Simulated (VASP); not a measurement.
**Which magnetic order does MnF2 take?**

Aim: compare collinear orders of MnF2. The start is a cell from a database of measured crystal structures.

Method: PBE, DFT+U (Mn d 4 eV), spin-polarised, from parallel moments; plane waves and PAW (Mn_pv, F), in the first sound run; inputs show where later runs differ, in VASP 6.6.1.

Most raw output is cut from this account.

## Step 1: The starting structure

Symmetry: P4_2/mnm, No. 136, tetragonal system. The conventional cell has a = 4.874 Å, b = 4.874 Å, c = 3.311 Å, α = 90.00°, β = 90.00°, γ = 90.00°. Mn has 6 F at 2.10 to 2.13 Å nearest. Nearest to F lie 3 Mn at 2.10 to 2.13 Å. Farther neighbours and most contacts between anions are not listed.

As a file:

```
Mn F
1.0
     4.87380    0.00000    0.00000
     0.00000    4.87380    0.00000
     0.00000    0.00000    3.31070
Mn F
2 4
Cartesian
  0.0000 0.0000 0.0000
  2.4369 2.4369 1.6554
  1.4880 1.4880 0.0000
  0.9489 3.9249 1.6554
  3.3858 3.3858 0.0000
  3.9249 0.9489 1.6554
```

## Step 2: Magnetic order, 6 atoms, start order ferro

Each run starts from other signs of the moments at the same geometry and cutoff; gentle mixing helps it keep them. Any wave vector in a name is a fraction of the reciprocal vectors of the first cell as typed.

The input, INCAR:

```
SYSTEM = MnF2
PREC = Accurate
ENCUT = 480
EDIFF = 1E-06
NELM = 150
ISMEAR = -1
SIGMA = 0.02
LREAL = .FALSE.
ALGO = Normal
GGA = PE
NBANDS = 36
ISPIN = 2
MAGMOM = 4.5 4.5 0 0 0 0
LDAU = .TRUE.
LDAUTYPE = 2
LDAUL = 2 -1
LDAUU = 4 0
LDAUJ = 0 0
LDAUPRINT = 1
LASPH = .TRUE.
LMAXMIX = 4
LORBIT = 11
LWAVE = .FALSE.
LCHARG = .TRUE.
KPAR = 4
AMIX = 0.2
BMIX = 1E-04
AMIX_MAG = 0.8
BMIX_MAG = 1E-04
```

The input, POSCAR:

```
MnF2
1.0
    4.8738000000      0.0000000000      0.0000000000
    0.0000000000      4.8738000000      0.0000000000
    0.0000000000      0.0000000000      3.3107000000
Mn F
2 4
Direct
    0.0000000000      0.0000000000      0.0000000000
    0.5000000000      0.5000000000      0.5000000000
    0.3053000000      0.3053000000      0.0000000000
    0.1947000000      0.8053000000      0.5000000000
    0.6947000000      0.6947000000      0.0000000000
    0.8053000000      0.1947000000      0.5000000000
```

The input, KPOINTS:

```
Automatic mesh
0
Gamma
6 6 10
0 0 0
```

The projector-augmented-wave data sets are Mn_pv and F (PBE family, release 64).

Started as:

```sh
> mpirun -np 4 vasp_std
```

Elapsed: 32 s, on 4 MPI ranks of Intel Xeon Platinum 8559C (Emerald Rapids), shared host; peak memory 1.3 GiB; 2.1 min of CPU time.

The magnetic state follows from one typed start and may not be the lowest. The gap is read on the k-mesh alone, so it is an upper bound where the band edges lie off the mesh.

Numbers from this step:

| Quantity | Value |
| --- | --- |
| electronic cycles | 16 |
| electrons | 54 |
| free energy (TOTEN) | -37.81 eV |
| Fermi energy | 2.513 eV |
| moment of the cell, from the last line of the log | 10 μB |
| metallic | no |
| gap on the k-mesh | 2.451 eV |
| least direct gap on the k-mesh | 2.451 eV |

Spin moment in the PAW sphere by atom:

```csv
atom,spin moment in the PAW sphere (μB)
Mn1,4.69
Mn2,4.69
F3,0.06
F4,0.06
F5,0.06
F6,0.06
```

Spin density in the ab plane at fractional z = 0.000, with atoms of Mn and F within 0.2 Å of it.

Ten even steps from '_' (0.0 e/Å³) to '@' (6.8 e/Å³), each cell a mean:
```
##--____________________..++
..________________________..
____________________________
____________________________
____________________________
____________________________
____________________________
____________________________
____________________________
____________________________
____________________________
==..______________________--
@@==____________________::##
```
Columns run along a (4.9 Å), rows up along b (4.9 Å). Atoms in or near the plane, at fractional coordinates: Mn at (0.00, 0.00), F at (0.31, 0.31), F at (0.69, 0.69).

Valence density in the ab plane at fractional z = 0.000, with atoms of Mn and F within 0.2 Å of it. It is the smooth field of the valence electrons, not physical close to the nuclei.

Values in e/Å³, 13 rows by 14 columns, each cell a mean:
```
12  6  1  0  0  0  0  0  0  0  0  0  3  9
 3  1  0  0  0  0  0  0  0  1  1  0  1  2
 0  0  0  0  0  0  0  0  1  4  4  2  0  0
 0  0  0  0  0  0  0  1  3 11 10  3  1  0
 0  0  0  0  0  0  0  0  2  7  7  2  0  0
 0  0  0  0  0  0  0  0  1  2  1  1  0  0
 0  0  0  0  1  0  0  0  0  0  0  0  0  0
 0  0  1  2  4  3  1  0  0  0  0  0  0  0
 0  0  1  6 12  7  1  0  0  0  0  0  0  0
 0  0  1  5  9  5  1  0  0  0  0  0  0  0
 1  1  1  1  2  1  0  0  0  0  0  0  0  1
 7  3  1  0  0  0  0  0  0  0  0  0  1  5
16  8  1  0  0  0  0  0  0  0  0  0  3 12
```
Columns run along a (4.9 Å), rows up along b (4.9 Å). Atoms in or near the plane, at fractional coordinates: Mn at (0.00, 0.00), F at (0.31, 0.31), F at (0.69, 0.69).

The largest moment at the end is 4.69 μB, and the moments of the cell sum to 10.00 μB.

## Step 3: Magnetic order, 6 atoms, start order antiferro

This step: PBE, DFT+U (Mn d 4 eV), spin-polarised, from moments of both signs; plane waves and PAW (Mn_pv, F) (VASP 6.6.1).

Edit INCAR of step 2 so:

```diff
@@ -12,3 +12,3 @@
 ISPIN = 2
-MAGMOM = 4.5 4.5 0 0 0 0
+MAGMOM = 4.5 -4.5 0 0 0 0
 LDAU = .TRUE.
```

POSCAR is that of step 2.

KPOINTS is that of step 2.

Started as:

```sh
> mpirun -np 4 vasp_std
```

Run time: 34 s. Hardware: 4 MPI ranks; peak memory 1.3 GiB; 2.2 min of CPU time.

Numbers from this step:

```yaml
free_energy_toten: -37.85 eV
fermi_energy: 1.979 eV
gap_on_the_k_mesh: 3.563 eV
least_direct_gap_on_the_k_mesh: 3.600 eV
```

Spin moment in the PAW sphere by atom:

```csv
atom,spin moment in the PAW sphere (μB)
Mn1,4.67
Mn2,-4.67
F3,-0.02
F4,0.02
F5,-0.02
F6,0.02
```

Force by atom:

```csv
atom,x (eV/Å),y (eV/Å),z (eV/Å),size
Mn1,0.0000,0.0000,0.0000,0.0000
Mn2,0.0000,0.0000,0.0000,0.0000
F3,-0.0521,-0.0521,0.0000,0.0737
F4,0.0521,-0.0521,0.0000,0.0737
F5,0.0521,0.0521,0.0000,0.0737
F6,-0.0521,0.0521,0.0000,0.0737
```

Spin density in the ab plane at fractional z = 0.000, with atoms of Mn and F within 0.2 Å of it.

Ten even steps from '_' (-0.1 e/Å³) to '@' (6.8 e/Å³), each cell a mean:
```
##--____________________..++
..________________________..
____________________________
____________________________
____________________________
____________________________
____________________________
____________________________
____________________________
____________________________
____________________________
==::______________________--
@@==..__________________::##
```
Columns run along a (4.9 Å), rows up along b (4.9 Å). Atoms in or near the plane, at fractional coordinates: Mn at (0.00, 0.00), F at (0.31, 0.31), F at (0.69, 0.69).

Valence density in the ab plane at fractional z = 0.000, with atoms of Mn and F within 0.2 Å of it. It is the smooth field of the valence electrons, not physical close to the nuclei.

Ten steps, logarithmic in the rise over the least value, from '_' (0 e/Å³) to '@' (16 e/Å³), each cell a mean:
```
@@##==..____________..::**%%
**==::__________::----::--++
::..__________::==####++::::
______________--**@@@@**--..
______________::++%%%%**::__
______________..--++++--..__
____..::--::............____
__..--++##**--..____________
__..==##@@%%++..____________
....==##%%##==..____________
==----==++==::__________..--
%%**--::::..__________..==##
@@%%++..______________::**@@
```
Columns run along a (4.9 Å), rows up along b (4.9 Å). Atoms in or near the plane, at fractional coordinates: Mn at (0.00, 0.00), F at (0.31, 0.31), F at (0.69, 0.69).

The largest moment at the end is 4.67 μB, and the moments of the cell sum to 0.00 μB.

## Step 4: Magnetic order, 12 atoms, start order antiferro q=(1/2,1/2,1/2)

System of this step: MnF2. Symmetry: P4_2/mnm, No. 136, tetragonal system. The conventional cell has a = 4.874 Å, b = 4.874 Å, c = 3.311 Å, α = 90.00°, β = 90.00°, γ = 90.00°. Nearest to Mn lie 6 F at 2.10 to 2.13 Å. Nearest to F lie 3 Mn at 2.10 to 2.13 Å. Farther neighbours and most contacts between anions are not listed.

Edit INCAR of step 3 so:

```diff
@@ -10,5 +10,5 @@
 GGA = PE
-NBANDS = 36
+NBANDS = 70
 ISPIN = 2
-MAGMOM = 4.5 -4.5 0 0 0 0
+MAGMOM = 4.5 -4.5 4.5 -4.5 0 0 0 0 0 0 0 0
 LDAU = .TRUE.
@@ -23,3 +23,3 @@
 LWAVE = .FALSE.
-LCHARG = .TRUE.
+LCHARG = .FALSE.
 KPAR = 4
```

The input, POSCAR:

```
MnF2
1.0
    9.7476000000      0.0000000000      0.0000000000
    4.8738000000      4.8738000000      0.0000000000
    4.8738000000      0.0000000000      3.3107000000
Mn F
4 8
Direct
    0.0000000000      0.0000000000      0.0000000000
    0.5000000000      0.0000000000      0.0000000000
    0.7500000000      0.5000000000      0.5000000000
    0.2500000000      0.5000000000      0.5000000000
    0.0000000000      0.3053000000      0.0000000000
    0.5000000000      0.3053000000      0.0000000000
    0.4447000000      0.8053000000      0.5000000000
    0.9447000000      0.8053000000      0.5000000000
    0.0000000000      0.6947000000      0.0000000000
    0.5000000000      0.6947000000      0.0000000000
    0.0553000000      0.1947000000      0.5000000000
    0.5553000000      0.1947000000      0.5000000000
```

The input, KPOINTS:

```
Automatic mesh
0
Gamma
6 6 12
0 0 0
```

Started as:

```sh
> mpirun -np 4 vasp_std
```

It took 7.1 min on 4 MPI ranks; peak memory 3.9 GiB.

Spin moment in the PAW sphere by atom:

```csv
atom,spin moment in the PAW sphere (μB)
Mn1,4.68
Mn2,-4.68
Mn3,4.68
Mn4,-4.68
F5,0.02
F6,-0.02
F7,0.02
F8,-0.02
F9,0.02
F10,-0.02
F11,0.02
F12,-0.02
```

The largest moment at the end is 4.68 μB, and the moments of the cell sum to 0.00 μB.

## Step 5: Magnetic order, 12 atoms, start order antiferro q=(0,1/2,0)

INCAR is that of step 4.

The input, POSCAR:

```
MnF2
1.0
    4.8738000000      0.0000000000      0.0000000000
    0.0000000000      9.7476000000      0.0000000000
    0.0000000000      0.0000000000      3.3107000000
Mn F
4 8
Direct
    0.0000000000      0.0000000000      0.0000000000
    0.0000000000      0.5000000000      0.0000000000
    0.5000000000      0.2500000000      0.5000000000
    0.5000000000      0.7500000000      0.5000000000
    0.3053000000      0.1526500000      0.0000000000
    0.3053000000      0.6526500000      0.0000000000
    0.1947000000      0.4026500000      0.5000000000
    0.1947000000      0.9026500000      0.5000000000
    0.6947000000      0.3473500000      0.0000000000
    0.6947000000      0.8473500000      0.0000000000
    0.8053000000      0.0973500000      0.5000000000
    0.8053000000      0.5973500000      0.5000000000
```

The input, KPOINTS:

```
Automatic mesh
0
Gamma
6 3 10
0 0 0
```

Started as:

```sh
> mpirun -np 4 vasp_std
```

It took 2.4 min on 4 MPI ranks; peak memory 2.8 GiB; 9.7 min of CPU time.

The largest moment at the end is 4.68 μB, and the moments of the cell sum to 0.00 μB.

## Step 6: Magnetic order, 12 atoms, start order antiferro q=(0,1/2,1/2)

INCAR is that of step 5.

The input, POSCAR:

```
MnF2
1.0
    4.8738000000      0.0000000000      0.0000000000
    0.0000000000      9.7476000000      0.0000000000
    0.0000000000      4.8738000000      3.3107000000
Mn F
4 8
Direct
    0.0000000000      0.0000000000      0.0000000000
    0.0000000000      0.5000000000      0.0000000000
    0.5000000000      0.0000000000      0.5000000000
    0.5000000000      0.5000000000      0.5000000000
    0.3053000000      0.1526500000      0.0000000000
    0.3053000000      0.6526500000      0.0000000000
    0.1947000000      0.1526500000      0.5000000000
    0.1947000000      0.6526500000      0.5000000000
    0.6947000000      0.3473500000      0.0000000000
    0.6947000000      0.8473500000      0.0000000000
    0.8053000000      0.8473500000      0.5000000000
    0.8053000000      0.3473500000      0.5000000000
```

The input, KPOINTS:

```
Automatic mesh
0
Gamma
6 6 9
0 0 0
```

Started as:

```sh
> mpirun -np 4 vasp_std
```

It took 8.7 min on 4 MPI ranks; peak memory 5.4 GiB; 35 min of CPU time.

The largest moment at the end is 4.68 μB, and the moments of the cell sum to 0.00 μB.

## Step 7: Magnetic order, 12 atoms, start order antiferro q=(0,0,1/2)

INCAR is that of step 6.

The input, POSCAR:

```
MnF2
1.0
    4.8738000000      0.0000000000      0.0000000000
    0.0000000000      4.8738000000      0.0000000000
    0.0000000000      0.0000000000      6.6214000000
Mn F
4 8
Direct
    0.0000000000      0.0000000000      0.0000000000
    0.0000000000      0.0000000000      0.5000000000
    0.5000000000      0.5000000000      0.2500000000
    0.5000000000      0.5000000000      0.7500000000
    0.3053000000      0.3053000000      0.0000000000
    0.3053000000      0.3053000000      0.5000000000
    0.1947000000      0.8053000000      0.2500000000
    0.1947000000      0.8053000000      0.7500000000
    0.6947000000      0.6947000000      0.0000000000
    0.6947000000      0.6947000000      0.5000000000
    0.8053000000      0.1947000000      0.2500000000
    0.8053000000      0.1947000000      0.7500000000
```

The input, KPOINTS:

```
Automatic mesh
0
Gamma
6 6 5
0 0 0
```

Started as:

```sh
> mpirun -np 4 vasp_std
```

It took 97 s on 4 MPI ranks; peak memory 2.1 GiB.

The largest moment at the end is 4.68 μB, and the moments of the cell sum to 0.00 μB.

## Step 8: Spin-orbit coupling, axis [0.0, 0.0, 1.0]

This step: PBE, DFT+U (Mn d 4 eV), spin-orbit coupling, spin-polarised from an antiferromagnetic start; plane waves and PAW (Mn_pv, F) (VASP 6.6.1).

System of this step: MnF2. It takes space group P4_2/mnm (No. 136, tetragonal). Conventional cell: a = 4.874 Å, b = 4.874 Å, c = 3.311 Å, α = 90.00°, β = 90.00°, γ = 90.00°. Nearest to Mn lie 6 F at 2.10 to 2.13 Å. F has 3 Mn at 2.10 to 2.13 Å nearest. Farther neighbours and most contacts between anions are not listed.

SAXIS turns the moments; symmetry is off, so that every direction uses the same k-points.

The input, INCAR:

```
SYSTEM = MnF2
PREC = Accurate
ENCUT = 480
EDIFF = 1E-07
NELM = 150
ISMEAR = -1
SIGMA = 0.02
LREAL = .FALSE.
ALGO = Normal
GGA = PE
LNONCOLLINEAR = .TRUE.
MAGMOM = 0 0 4.671 0 0 -4.671 0 0 -0.018 0 0 0.018 0 0 -0.018 0 0 0.018
NBANDS = 66
GGA_COMPAT = .FALSE.
LASPH = .TRUE.
LSORBIT = .TRUE.
LORBMOM = .TRUE.
ISYM = -1
LDAU = .TRUE.
LDAUTYPE = 2
LDAUL = 2 -1
LDAUU = 4 0
LDAUJ = 0 0
LDAUPRINT = 1
LMAXMIX = 4
LORBIT = 11
LWAVE = .FALSE.
LCHARG = .FALSE.
KPAR = 4
AMIX = 0.2
BMIX = 1E-04
AMIX_MAG = 0.8
BMIX_MAG = 1E-04
SAXIS = 0 0 1
ISIF = 0
```

The input, POSCAR:

```
MnF2
1.0
    4.8738000000      0.0000000000      0.0000000000
    0.0000000000      4.8738000000      0.0000000000
    0.0000000000      0.0000000000      3.3107000000
Mn F
2 4
Direct
    0.0000000000      0.0000000000      0.0000000000
    0.5000000000      0.5000000000      0.5000000000
    0.3053000000      0.3053000000      0.0000000000
    0.1947000000      0.8053000000      0.5000000000
    0.6947000000      0.6947000000      0.0000000000
    0.8053000000      0.1947000000      0.5000000000
```

The input, KPOINTS:

```
Automatic mesh
0
Gamma
4 4 8
0 0 0
```

Started as:

```sh
> mpirun -np 4 vasp_ncl
```

Elapsed: 4.8 min, on 4 MPI ranks; peak memory 3.4 GiB.

A gap read on the k-mesh alone can miss the band edges.

Numbers from this step:

* electronic cycles: 31
* electrons: 54
* free energy (TOTEN): -37.88 eV
* Fermi energy: 2.008 eV
* moment of the cell, from the last line of the log: 7.38e-4, -3.82e-4, 0 μB
* gap on the k-mesh: 3.564 eV
* least direct gap on the k-mesh: 3.601 eV

The orbital moment vanishes on all atoms.

On-site spin-orbit energy by atom:

```csv
atom,on-site spin-orbit energy (eV)
Mn1,-0.0271
Mn2,-0.0271
F3,-0.0004
F4,-0.0004
F5,-0.0004
F6,-0.0004
```

Force by atom:

```csv
atom,x (eV/Å),y (eV/Å),z (eV/Å),size
Mn1,0.0000,0.0000,0.0000,0.0000
Mn2,0.0000,0.0000,0.0000,0.0000
F3,-0.0518,-0.0518,0.0000,0.0733
F4,0.0518,-0.0518,0.0000,0.0733
F5,0.0518,0.0518,0.0000,0.0733
F6,-0.0518,0.0518,0.0000,0.0733
```

Spin moments are printed in the frame of SAXIS, so no table in Cartesian axes is made from them.

Energy at zero smearing: -37.87586 eV.

## Step 9: Spin-orbit coupling, axis [-1.0, 0.0, 0.0]

Edit INCAR of step 8 so:

```diff
@@ -33,3 +33,3 @@
 BMIX_MAG = 1E-04
-SAXIS = 0 0 1
+SAXIS = -1 0 0
 ISIF = 0
```

POSCAR is that of step 8.

KPOINTS is that of step 8.

Started as:

```sh
> mpirun -np 4 vasp_ncl
```

Wall time 5.4 min (4 MPI ranks); peak memory 3.4 GiB.

Numbers from this step:

```
electronic cycles              : 32
Fermi energy                   : 2.002 eV
gap on the k-mesh              : 3.563 eV
least direct gap on the k-mesh : 3.595 eV
```

The orbital moment vanishes on all atoms.

On-site spin-orbit energy by atom:

```csv
atom,on-site spin-orbit energy (eV)
Mn1,-0.0271
Mn2,-0.0271
F3,-0.0004
F4,-0.0004
F5,-0.0004
F6,-0.0004
```

Force by atom:

```csv
atom,x (eV/Å),y (eV/Å),z (eV/Å),size
Mn1,0.0000,0.0000,0.0000,0.0000
Mn2,0.0000,0.0001,0.0000,0.0001
F3,-0.0520,-0.0519,0.0000,0.0735
F4,0.0519,-0.0519,0.0000,0.0734
F5,0.0519,0.0519,0.0000,0.0734
F6,-0.0518,0.0518,0.0000,0.0733
```

Spin moments are printed in the frame of SAXIS, so no table in Cartesian axes is made from them.

Energy at zero smearing: -37.87585 eV.

## Step 10: Summary

This step: collinear magnetic orders, PBE, DFT+U (Mn d 4 eV); plane waves and PAW (VASP 6.6.1).

Derived from the runs above.

Numbers from this step:

- mean moment in the lowest run: 4.671 μB

Orders, by row:

```csv
order,signs,energy above the lowest (meV/magnetic atom),total moment (μB),mean moment on carriers (μB),gap on the mesh (eV),"signs at the end, of the atoms given a moment"
ferro,++,19.73,10,4.691,2.451,++
antiferro,+-,0,0,4.671,3.563,+-
"antiferro q=(1/2,1/2,1/2)",+-+-,8.8,0,4.678,3.357,+-+-
"antiferro q=(0,1/2,0)",+-+-,9.44,0,4.68,3.284,+-+-
"antiferro q=(0,1/2,1/2)",+-+-,8.59,0,4.677,3.14,+-+-
"antiferro q=(0,0,1/2)",+-+-,8.71,0,4.678,3.382,+-+-
```

Anisotropy, by row:

```csv
axis (Cartesian),energy above the easiest (meV/magnetic atom)
0 0 1,0
-1 0 0,0.0051
```

## Step 11: Results

- lowest order: antiferro
- mean moment in the lowest run: 4.67 μB
- easy axis: 0 0 1

**Reading.** The lowest run started as antiferro and holds 4.67 μB on average over the atoms that were given a moment; the next state, from antiferro q=(0,1/2,1/2), lies 8.6 meV a magnetic atom higher. It ends with the signs +- and a net moment of 0.00 μB a cell: opposed moments that cancel. The cell was not relaxed for each state; their pressures run from 3.6 to 4.1 GPa, which can move the order. Only these collinear orders were tried, and their comparison leaves spin-orbit coupling out.

[Lines on the potential files, build, host, timing and source positions are cut from VASP's logs without a mark.]

[Logs are printed without paths, hosts, clocks, repeated set-up lines and the standing remarks that a program may print on its own settings, such as how far it seeks lower states.]

[Hosts, paths, dates, database ids (printed as entryN), source tags and the programs' standing remarks are cut or masked in the printed files.]

[Runs that stopped without an error message from VASP are left out.]

[In band tables of VASP the shares of atoms and orbitals are scaled to a sum of 1 inside the atoms' spheres.]
